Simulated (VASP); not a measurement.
# SbAs (R3m) in VASP: notebook

SbAs is run at these levels: PBEsol; tasks: single point, relaxation of cell and atoms.

Program: VASP 6.6.1. These are calculated values, not measurements. Logs are shortened: lines on timing, memory, paths and dates and some standing lists are left out, and cuts for length are marked.

**1. The cell of the first run**

It takes space group R3m (No. 160, trigonal). Conventional cell: a = 4.058 Å, b = 4.058 Å, c = 10.523 Å, α = 90.00°, β = 90.00°, γ = 120.00°. Within 3.6 Å of Sb (site symmetry 3m) lie 6 As at 2.73 to 3.14 Å. As (site symmetry 3m) has 6 Sb at 2.73 to 3.14 Å within 3.6 Å.

**2. Single point, PBEsol**

INCAR

```
PREC = Accurate
ENCUT = 520
EDIFF = 1E-6
ISMEAR = 0
SIGMA = 0.1
LREAL = F
LASPH = T
NELM = 100
ALGO = Normal
ISIF = 2
LWAVE = F
LCHARG = F
GGA = PS
NBANDS = 12
```

KPOINTS

```
Automatic mesh
0
Gamma
  12 12 12
```

POSCAR

```
SbAs
1.0
    2.0288751766      1.1713716294      3.5076586762
   -2.0288751766      1.1713716294      3.5076586762
    0.0000000000     -2.3427432587      3.5076586762
Sb As
1 1
Direct
    0.2336844856      0.2336844856      0.2336844856
    0.7663135144      0.7663135144      0.7663135144
```

Potentials or basis: VASP PAW PBE potentials, release 64 (Sb, As).

On the command line:

```
$ cat potpaw_PBE.64/Sb/POTCAR potpaw_PBE.64/As/POTCAR > POTCAR
$ mpirun -np 1 vasp_std > vasp.out
```

OUTCAR:

```text
PREC = Accurate
   ENCUT = 520
   EDIFF = 1E-6
   ISMEAR = 0
   LREAL = F
   LASPH = T
   NELM = 100
   ISIF = 2
   GGA = PS

 ion  position               nearest neighbor table
   1  0.234  0.234  0.234-   2 2.73   2 2.73   2 2.73   2 3.14   2 3.14   2 3.14
   2  0.766  0.766  0.766-   1 2.73   1 2.73   1 2.73   1 3.14   1 3.14   1 3.14

  LATTYP: Found a trigonal (rhomboedric) cell.
 ALAT       =     4.2180700996
 COS(alpha) =     0.5372855450

  Lattice vectors:

 A1 = (   2.0288751766,   1.1713716294,   3.5076586762)
 A2 = (  -2.0288751766,   1.1713716294,   3.5076586762)
 A3 = (   0.0000000000,  -2.3427432587,   3.5076586762)

Analysis of symmetry for initial positions (statically):
=====================================================================
 Subroutine PRICEL returns:
 Original cell was already a primitive cell.

 Routine SETGRP: Setting up the symmetry group for a
 trigonal (rhombohedral) supercell.

 Subroutine GETGRP returns: Found  6 space group operations
 (whereof  6 operations were pure point group operations)
 out of a pool of 12 trial point group operations.

The static configuration has the point symmetry C_3v.

Analysis of symmetry for dynamics (positions and initial velocities):
=====================================================================
 Subroutine PRICEL returns:
 Original cell was already a primitive cell.

 Routine SETGRP: Setting up the symmetry group for a
 trigonal (rhombohedral) supercell.

 Subroutine GETGRP returns: Found  6 space group operations
 (whereof  6 operations were pure point group operations)
 out of a pool of 12 trial point group operations.

The dynamic configuration has the point symmetry C_3v.

 Subroutine INISYM returns: Found  6 space group operations
 (whereof  6 operations are pure point group operations),
 and found     1 'primitive' translations

----------------------------------------------------------------------------------------

                                     Primitive cell

  volume of cell :      50.0171

  direct lattice vectors                    reciprocal lattice vectors
     2.028875177  1.171371629  3.507658676     0.246441972  0.142283339  0.095030151
    -2.028875177  1.171371629  3.507658676    -0.246441972  0.142283339  0.095030151
     0.000000000 -2.342743259  3.507658676     0.000000000 -0.284566678  0.095030151

  length of vectors
[... 91 lines left out ...]
   TEBEG  =    0.0;   TEEND  =   0.0 temperature during run
   PSTRESS=    0.0 pullay stress
   NELECT =      10.0000    total number of electrons
   NUPDOWN=      -1.0000    fix difference up-down
   EMIN   =  10.00;   EMAX   =-10.00  energy-range for DOS
   EFERMI =   0.00;   METHOD = LEGACY
   ISMEAR =     0;   SIGMA  =   0.10  broadening in eV -4-tet -1-fermi 0-gaus
   EFERMI_NEDOS =   21; number of points for ismear=-14 and -15
   IALGO  =     38    algorithm
   IMIX   =      4    mixing-type and parameters
     AMIX     =   0.40;   BMIX     =  1.00
     AMIX_MAG =   1.60;   BMIX_MAG =  1.00
  volume/ion in A,a.u.               =      25.01       168.77
  Fermi-wavevector in a.u.,A,eV,Ry     =   0.957272  1.808982 12.467963  0.916369
  Thomas-Fermi vector in A             =   2.086275
   LORBIT       =      0    0 simple, 1 ext, 2 COOP (PROOUT), +10 PAW based schemes
   GGA     = PS    functional components
   LHFCALC =     F    Hartree Fock is set to
   AEXX    =    0.0000 exact exchange contribution
   IVDW    =     0    specifies the selected vdW correction
   LEPSILON=     F    determine dielectric tensor
   LRPA    =     F    only Hartree local field effects (RPA)
 non-spin polarized calculation
 Gauss-broadening in eV      SIGMA  =   0.10
  energy-cutoff  :      520.00
  volume of cell :       50.02
 maximum number of plane-waves:      1380
   NGX = 15   NGY = 15   NGZ = 15

 number of electron      10.0000000 magnetization

 number of electron       9.9999999 magnetization

 Free energy of the ion-electron system (eV)
  ---------------------------------------------------
  ext. energy  EPLUGINS =         0.00000000
  ---------------------------------------------------
  free energy    TOTEN  =        -9.69243522 eV

  energy without entropy =       -9.69183987  energy(sigma->0) =       -9.69213755

 E-fermi :   6.6635     XC(G=0): -10.0194

 val. band max:        6.5448199608   @ k =   0.5000  -0.0000   0.0000
 cond. band min:       6.7239018720   @ k =   0.3333   0.1667   0.1667
 fundamental gap:      0.1790819111
 Fermi energy:         6.6635000431

 k-point     1 :       0.0000    0.0000    0.0000
  band No.  band energies     occupation
      1      -7.2145      2.00000
      2       1.5545      2.00000
      3       4.5498      2.00000
      4       4.7474      2.00000
      5       4.7474      2.00000
      6       9.1089      0.00000
      7       9.8381      0.00000
      8       9.8381      0.00000
      9      12.3184      0.00000
     10      12.3184      0.00000
     11      12.5680      0.00000
     12      14.1315      0.00000
[... 331 lines left out ...]
 k-point    24 :      -0.4167    0.1667   -0.0000
  band No.  band energies     occupation
      1      -4.7153      2.00000
      2      -3.2386      2.00000
      3       2.6227      2.00000
      4       4.2476      2.00000
      5       4.9429      2.00000
      6       7.7112      0.00000
      7       8.1539      0.00000
      8      10.1374      0.00000
      9      13.8592      0.00000
     10      14.6080      0.00000
     11      15.3074      0.00000
     12      17.9730      0.00000

 [... further k-points ...]

------------------------ aborting loop because EDIFF is reached ----------------------------------------

  FORCE on cell =-STRESS in cart. coord.  units (eV):
  Direction    XX          YY          ZZ          XY          YZ          ZX
  --------------------------------------------------------------------------------------
  -------------------------------------------------------------------------------------
  Total        0.0768030      0.0768030      0.0501760      0.0000000      0.0000000      0.0000000
  in kB        2.4601971      2.4601971      1.6072678      0.0000000      0.0000000      0.0000000
  external PRESSURE =       2.1758873 kB  Pullay stress =       0.0000000 kB

 VOLUME and BASIS-vectors are now :
 -----------------------------------------------------------------------------
  energy-cutoff  :      520.00
  volume of cell :       50.02
      direct lattice vectors                 reciprocal lattice vectors
     2.028875177  1.171371629  3.507658676     0.246441972  0.142283339  0.095030151
    -2.028875177  1.171371629  3.507658676    -0.246441972  0.142283339  0.095030151
     0.000000000 -2.342743259  3.507658676     0.000000000 -0.284566678  0.095030151

 POSITION                                       TOTAL-FORCE (eV/Angst)
 -----------------------------------------------------------------------------------
      0.00000      0.00000      2.45906         0.000000      0.000000      0.049804
      0.00000      0.00000      8.06390         0.000000     -0.000000     -0.049804
 -----------------------------------------------------------------------------------
    total drift:                                0.000000     -0.000000      0.000116

  FREE ENERGIE OF THE ION-ELECTRON SYSTEM (eV)
  ---------------------------------------------------
  free  energy   TOTEN  =        -9.6924352249 eV

  energy  without entropy=       -9.6918398675  energy(sigma->0) =       -9.69213755
```

It took 29 s on 1 thread of Intel Xeon 6975P-C (Granite Rapids), shared host; peak memory 0.27 GiB.

Results:

* Free energy: -9.6924 eV
* Pressure: 0.2 GPa
* Largest force: 0.050 eV/Å
* Band gap on the k mesh: zero (bands 5 and 6 overlap by 0.18 eV)

Forces in eV/Å, atoms in the order of the input:
```
Sb   0.000  0.000  0.050
As   0.000  0.000 -0.050
```

Stress tensor (GPa, compression positive):
```
0.25 0.00 0.00
0.00 0.25 0.00
0.00 0.00 0.16
```

Caveat: the PAW data sets were made with another functional, which shifts forces and pressure a little; spin-orbit coupling is left out, which moves the levels of the heavy elements.

[end of part 1 of 3]
